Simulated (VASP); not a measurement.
# BiO (I4/mmm) in VASP: relaxation of cell and atoms with PBE

Aim: the relaxation of cell and atoms of BiO with PBE.

All numbers are computed with VASP 6.6.1; they aren't measurements. Logs are shortened: lines on timing, memory, paths and dates and some standing lists are left out, and cuts for length are marked.

### Step 1. The cell of the first run

It takes space group I4/mmm (No. 139, tetragonal). The conventional cell has a = 4.058 Å, b = 4.058 Å, c = 9.896 Å, α = 90.00°, β = 90.00°, γ = 90.00°. Within 3.0 Å of Bi (site symmetry 4mm) lie 5 O at 2.19 to 2.90 Å and 1 Bi at 2.31 Å. O (site symmetry 4mm) has 5 Bi at 2.19 to 2.90 Å within 3.0 Å.

The cell was generated, and may not be a known phase.

### Step 2. Relaxation of cell and atoms, PBE

INCAR reads:

```
SYSTEM = BiO
  PREC = Accurate
  ENCUT = 600
  EDIFF = 1E-7
  ISMEAR = 0
  SIGMA = 0.2
  LREAL = .False.
  LASPH = .True.
  NELM = 120
  ALGO = Normal
  ISIF = 3
  LWAVE = .False.
  LCHARG = .False.
  GGA = PE
  IBRION = 2
  NSW = 36
  EDIFFG = -0.08
  GGA_COMPAT = .False.
  NELMIN = 4
```

KPOINTS reads:

```
Automatic mesh
0
Gamma
  7 7 7
  0 0 0
```

POSCAR reads:

```
BiO
1.0
   -2.0290733000      2.0290733000      4.9477730700
    2.0290733000     -2.0290733000      4.9477730700
    2.0290733000      2.0290733000     -4.9477730700
Bi O
2 2
Direct
    0.8833483500      0.8833483500      0.0000000000
    0.1166516500      0.1166516500      0.0000000000
    0.6615915300      0.6615915300      0.0000000000
    0.3384084700      0.3384084700      0.0000000000
```

Potentials or basis: VASP PAW PBE potentials, release 64 (Bi_d, O).

Started as:

```sh
cat potpaw_PBE.64/Bi_d/POTCAR potpaw_PBE.64/O/POTCAR > POTCAR
mpirun -np 1 vasp_std > vasp.out
```

OUTCAR:

```text
SYSTEM = BiO
   PREC = Accurate
   ENCUT = 600
   EDIFF = 1E-7
   ISMEAR = 0
   LREAL = .False.
   LASPH = .True.
   NELM = 120
   ISIF = 3
   GGA = PE
   IBRION = 2
   NSW = 36
   EDIFFG = -0.08
   NELMIN = 4

 ion  position               nearest neighbor table
   1  0.883  0.883  0.000-   3 2.19   2 2.31   4 2.90   4 2.90   4 2.90   4 2.90   2 3.90   2 3.90
                             2 3.90   2 3.90
   2  0.117  0.117  0.000-   4 2.19   1 2.31   3 2.90   3 2.90   3 2.90   3 2.90   1 3.90   1 3.90
                             1 3.90   1 3.90
   3  0.662  0.662  0.000-   1 2.19   2 2.90   2 2.90   2 2.90   2 2.90
   4  0.338  0.338  0.000-   2 2.19   1 2.90   1 2.90   1 2.90   1 2.90

  LATTYP: Found a body centered tetragonal cell.
 ALAT       =     4.0581466000
 C/A-ratio  =     2.4384397892

  Lattice vectors:

 A1 = (  -2.0290733000,   2.0290733000,   4.9477730700)
 A2 = (   2.0290733000,  -2.0290733000,   4.9477730700)
 A3 = (   2.0290733000,   2.0290733000,  -4.9477730700)

Analysis of symmetry for initial positions (statically):
=====================================================================
 Subroutine PRICEL returns:
 Original cell was already a primitive cell.

 Routine SETGRP: Setting up the symmetry group for a
 body centered tetragonal supercell.

 Subroutine GETGRP returns: Found 16 space group operations
 (whereof 16 operations were pure point group operations)
 out of a pool of 16 trial point group operations.

The static configuration has the point symmetry D_4h.

Analysis of symmetry for dynamics (positions and initial velocities):
=====================================================================
 Subroutine PRICEL returns:
 Original cell was already a primitive cell.

 Routine SETGRP: Setting up the symmetry group for a
 body centered tetragonal supercell.

 Subroutine GETGRP returns: Found 16 space group operations
 (whereof 16 operations were pure point group operations)
 out of a pool of 16 trial point group operations.

The dynamic configuration has the point symmetry D_4h.

 Subroutine INISYM returns: Found 16 space group operations
 (whereof 16 operations are pure point group operations),
 and found     1 'primitive' translations

----------------------------------------------------------------------------------------

                                     Primitive cell

  volume of cell :      81.4827

  direct lattice vectors                    reciprocal lattice vectors
    -2.029073300  2.029073300  4.947773070     0.000000000  0.246417909  0.101055564
     2.029073300 -2.029073300  4.947773070     0.246417909  0.000000000  0.101055564
     2.029073300  2.029073300 -4.947773070     0.246417909  0.246417909  0.000000000

  length of vectors
     5.719679647  5.719679647  5.719679647     0.266334401  0.266334401  0.348487549

  position of ions in fractional coordinates (direct lattice)
     0.883348350  0.883348350  0.000000000
     0.116651650  0.116651650  0.000000000
     0.661591530  0.661591530  0.000000000
     0.338408470  0.338408470  0.000000000

  ion indices of the primitive-cell ions
   primitive index   ion index
                 1           1
                 2           2
                 3           3
                 4           4

----------------------------------------------------------------------------------------

 KPOINTS: Automatic mesh

Automatic generation of k-mesh.
 Grid dimensions read from file:
 generate k-points for:    7    7    7

 Generating k-lattice:

  Cartesian coordinates                     Fractional coordinates (reciprocal lattice)
     0.000000000  0.035202558  0.014436509     0.142857143  0.000000000  0.000000000
     0.035202558  0.000000000  0.014436509     0.000000000  0.142857143  0.000000000
     0.035202558  0.035202558  0.000000000     0.000000000  0.000000000  0.142857143

  Length of vectors
     0.038047772  0.038047772  0.049783936

  Shift w.r.t. Gamma in fractional coordinates (k-lattice)
     0.000000000  0.000000000  0.000000000

 Subroutine IBZKPT returns following result:
 ===========================================

 Found     40 irreducible k-points:

 Following reciprocal coordinates:
            Coordinates               Weight
  0.000000  0.000000  0.000000      1.000000
  0.142857  0.000000 -0.000000      8.000000
  0.285714  0.000000  0.000000      8.000000
  0.428571  0.000000 -0.000000      8.000000
  0.142857  0.142857 -0.000000      8.000000
  0.285714  0.142857  0.000000     16.000000
[... 16 lines left out ...]
 -0.142857  0.285714  0.142857      8.000000
 -0.428571  0.428571  0.142857      8.000000
 [... further k-points ...]
   k-points           NKPTS =     40   k-points in BZ     NKDIM =     40   number of bands    NBANDS=     25
   number of dos      NEDOS =    301   number of ions     NIONS =      4
   total plane-waves  NPLWV = 110592
   dimension x,y,z NGX =    48 NGY =   48 NGZ =   48
   dimension x,y,z NGXF=    96 NGYF=   96 NGZF=   96
   ions per type =               2   2
   NGX,Y,Z   is equivalent  to a cutoff of  13.95, 13.95, 13.95 a.u.
   NGXF,Y,Z  is equivalent  to a cutoff of  27.90, 27.90, 27.90 a.u.
 SYSTEM =  BiO
   PREC   = accura    normal or accurate (medium, high low for compatibility)
   ISTART =      0    job   : 0-new  1-cont  2-samecut
   ICHARG =      2    charge: 1-file 2-atom 10-const
   ISPIN  =      1    spin polarized calculation?
   LNONCOLLINEAR =      F non collinear calculations
   LSORBIT =      F    spin-orbit coupling
   LASPH  =      T    aspherical Exc in radial PAW
   ENCUT  =  600.0 eV  44.10 Ry    6.64 a.u.  11.42 11.42 11.42*2*pi/ulx,y,z
   NELM   =    120;   NELMIN=  4; NELMDL= -5     # of ELM steps
   EDIFF  = 0.1E-06   stopping-criterion for ELM
   LREAL  =      F    real-space projection
   EDIFFG = -.8E-01   stopping-criterion for IOM
   NSW    =     36    number of steps for IOM
   IBRION =      2    ionic relax: 0-MD 1-quasi-New 2-CG
   NFREE  =      1    steps in history (QN), initial steepest desc. (CG)
   ISIF   =      3    stress and relaxation
   ISYM   =      2    0-nonsym 1-usesym 2-fastsym
   POTIM  = 0.5000    time-step for ionic-motion
   TEBEG  =    0.0;   TEEND  =   0.0 temperature during run
   PSTRESS=    0.0 pullay stress
   NELECT =      42.0000    total number of electrons
   NUPDOWN=      -1.0000    fix difference up-down
   EMIN   =  10.00;   EMAX   =-10.00  energy-range for DOS
   EFERMI =   0.00;   METHOD = LEGACY
   ISMEAR =     0;   SIGMA  =   0.20  broadening in eV -4-tet -1-fermi 0-gaus
   EFERMI_NEDOS =   21; number of points for ismear=-14 and -15
   IALGO  =     38    algorithm
   IMIX   =      4    mixing-type and parameters
     AMIX     =   0.40;   BMIX     =  1.00
     AMIX_MAG =   1.60;   BMIX_MAG =  1.00
  volume/ion in A,a.u.               =      20.37       137.47
  Fermi-wavevector in a.u.,A,eV,Ry     =   1.312611  2.480476 23.442141  1.722949
  Thomas-Fermi vector in A             =   2.442992
   LORBIT       =      0    0 simple, 1 ext, 2 COOP (PROOUT), +10 PAW based schemes
   GGA     = PE    functional components
   LHFCALC =     F    Hartree Fock is set to
   AEXX    =    0.0000 exact exchange contribution
   IVDW    =     0    specifies the selected vdW correction
   LEPSILON=     F    determine dielectric tensor
   LRPA    =     F    only Hartree local field effects (RPA)
 conjugate gradient relaxation of ions
 non-spin polarized calculation
 Gauss-broadening in eV      SIGMA  =   0.20
  energy-cutoff  :      600.00
  volume of cell :       81.48
 maximum number of plane-waves:      2735
 NGX is ok and might be reduce to    48
   NGX = 23   NGY = 23   NGZ = 23

--------------------------------------- Ionic step        1  -------------------------------------------

 number of electron      42.0000000 magnetization

 Free energy of the ion-electron system (eV)
  ---------------------------------------------------
  ext. energy  EPLUGINS =         0.00000000
  ---------------------------------------------------
  free energy    TOTEN  =       -15.44906200 eV

  energy without entropy =      -15.40200542  energy(sigma->0) =      -15.42553371

------------------------ aborting loop because EDIFF is reached ----------------------------------------

  FORCE on cell =-STRESS in cart. coord.  units (eV):
  Direction    XX          YY          ZZ          XY          YZ          ZX
  --------------------------------------------------------------------------------------
  -------------------------------------------------------------------------------------
  Total       -5.0531172     -5.0531172     31.1925076      0.0000000      0.0000000      0.0000000
  in kB      -99.3584295    -99.3584295    613.3320159      0.0000000      0.0000000      0.0000000
  external PRESSURE =     138.2050523 kB  Pullay stress =       0.0000000 kB
[... 1458 lines left out ...]
     24       8.8579      0.00000
     25       9.0194      0.00000

 [... further k-points ...]

[... ionic steps 4 to 17 ...]

--------------------------------------- Ionic step       18  -------------------------------------------

 number of electron      42.0000002 magnetization

------------------------ aborting loop because EDIFF is reached ----------------------------------------

  FORCE on cell =-STRESS in cart. coord.  units (eV):
  Direction    XX          YY          ZZ          XY          YZ          ZX
  --------------------------------------------------------------------------------------
  -------------------------------------------------------------------------------------
  Total       -1.1417351     -1.1417351     -0.6058761      0.0000000     -0.0000000     -0.0000000
  in kB      -23.0940920    -23.0940920    -12.2551702      0.0000000     -0.0000000     -0.0000000
  external PRESSURE =     -19.4811180 kB  Pullay stress =       0.0000000 kB
[... 61 lines left out ...]
  energy  without entropy=      -20.2171694534  energy(sigma->0) =      -20.23519186

--------------------------------------- Ionic step       20  -------------------------------------------

 number of electron      42.0000000 magnetization

 Free energy of the ion-electron system (eV)
  ---------------------------------------------------
  ext. energy  EPLUGINS =         0.00000000
  ---------------------------------------------------
  free energy    TOTEN  =       -20.25622891 eV

  energy without entropy =      -20.22074579  energy(sigma->0) =      -20.23848735

 E-fermi :   7.3480     XC(G=0): -10.3434

 val. band max:        7.3116069680   @ k =   0.1429   0.0000  -0.0000
 cond. band min:       7.3508417058   @ k =   0.1429   0.1429   0.1429
 fundamental gap:      0.0392347378
 Fermi energy:         7.3480474315

 k-point     1 :       0.0000    0.0000    0.0000
  band No.  band energies     occupation
      1     -16.3649      2.00000
      2     -16.3568      2.00000
      3     -16.2677      2.00000
      4     -16.2595      2.00000
      5     -16.1791      2.00000
      6     -16.1692      2.00000
[... 694 lines left out ...]
  FREE ENERGIE OF THE ION-ELECTRON SYSTEM (eV)
  ---------------------------------------------------
  free  energy   TOTEN  =       -20.2562289135 eV

  energy  without entropy=      -20.2207457862  energy(sigma->0) =      -20.23848735

 reached required accuracy - stopping structural energy minimisation
```

It took 55 min on 1 thread of Oxide Virtual Turin-like, shared host; peak memory 0.36 GiB.

What came out:

* Free energy: -20.2562 eV
* Relaxed volume: 19.45 Å³/atom
* Relaxed cell: a = 6.778 Å, b = 6.778 Å, c = 6.778 Å, α = 149.96°, β = 149.96°, γ = 43.00°
* Space group after relaxing (to 0.1 Å): I4/mmm (No. 139)
* Energy gained by relaxing: 1201.8 meV/atom
* Ionic steps: 20
* Pressure after relaxing: -0.2 GPa
* Largest force after relaxing: 0.077 eV/Å
* Band gap on the k mesh: zero (bands 21 and 22 overlap by 1.07 eV)

Forces on the atoms (eV/Å):
```
Bi   0.000  0.000  0.077
Bi   0.000  0.000 -0.077
O    0.000  0.000 -0.043
O    0.000  0.000  0.043
```

The path:
```csv
step,energy change (eV),largest force (eV/Å),pressure (GPa),volume (Å³)
1,0.0000,13.5660,13.82,81.48
2,-3.4148,2.5303,3.19,98.89
3,-3.5793,2.2623,2.38,97.88
4,-3.6887,2.0593,1.73,97.07
5,-4.0013,1.3202,-1.10,92.58
6,-3.8956,0.3685,-1.91,87.32
7,-3.9858,1.4128,-0.79,91.64
8,-3.9994,1.2638,-1.19,90.78
9,-4.3047,0.5196,-3.95,88.96
10,-4.4377,0.6393,-4.60,87.29
11,-4.4799,0.7547,-1.98,83.42
12,-4.5032,0.6083,-4.21,85.66
13,-4.5883,1.1920,5.18,77.01
14,-4.6159,0.9874,1.66,79.69
15,-4.7630,0.5864,1.50,77.83
16,-4.7947,0.0984,1.59,76.40
17,-4.7957,0.1926,1.56,76.63
18,-4.7968,0.0598,-1.95,79.21
19,-4.8042,0.0554,-0.31,77.95
20,-4.8072,0.0770,-0.16,77.82
```

Final structure:
```
CELL_PARAMETERS angstrom
-1.75642 1.75642 6.30601
1.75642 -1.75642 6.30601
1.75642 1.75642 -6.30601
ATOMIC_POSITIONS crystal
Bi 0.86570 0.86570 0.00000
Bi 0.13430 0.13430 0.00000
O 0.66396 0.66396 0.00000
O 0.33604 0.33604 0.00000
```

Caveat: a cell axis changed by over 15 % at a fixed basis, so the end point is rough; spin-orbit coupling is left out, which moves the levels of the heavy elements; the relaxation stopped at a loose force limit of 0.08 eV/Å, so its end isn't a converged minimum.

The gap in the log of VASP goes by the Fermi energy; the results here count the filled bands.